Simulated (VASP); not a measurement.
The cell holds one Cu (fcc) (100) slab, with vacuum along c, ions free to move until forces fall under 0.03 eV/Å, no reconstruction beyond this cell, dipole correction on.

```
Cu
1.0
    2.56786     0.00000     0.00000
    0.00000     2.56786     0.00000
    0.00000     0.00000    25.98386
Cu
6
Cartesian
  1.28393   2.56786   8.47460
  0.00000   1.28393  10.24480
  1.28393   2.56786  12.07607
  0.00000   1.28393  13.90779
  1.28393   2.56786  15.73906
  2.56786   1.28393  17.50926
```

The numbers are results of PBE GGA, VASP's PBE PAW potentials (set 64) (plane waves; VASP), not measurements. Numerical set-up: 400 eV cut-off, 11×11×1 Γ-centred mesh, first-order Methfessel-Paxton smearing of 0.10 eV, potentials Cu.

```json
{
 "surface_energy": "1.39 J/m^2",
 "work_function": "4.59 eV",
 "band gap (on the k-mesh)": "none (metal, semimetal or under 0.01 eV)"
}
```

Measured: work function 4.73 eV (computed value off by -0.14 eV), as given by Abhirup Patra et al., Proceedings of the National Academy of Sciences (2017), arXiv:1702.08515.

The cell is a thin slab with vacuum, built from Cu (fcc): (100) face.
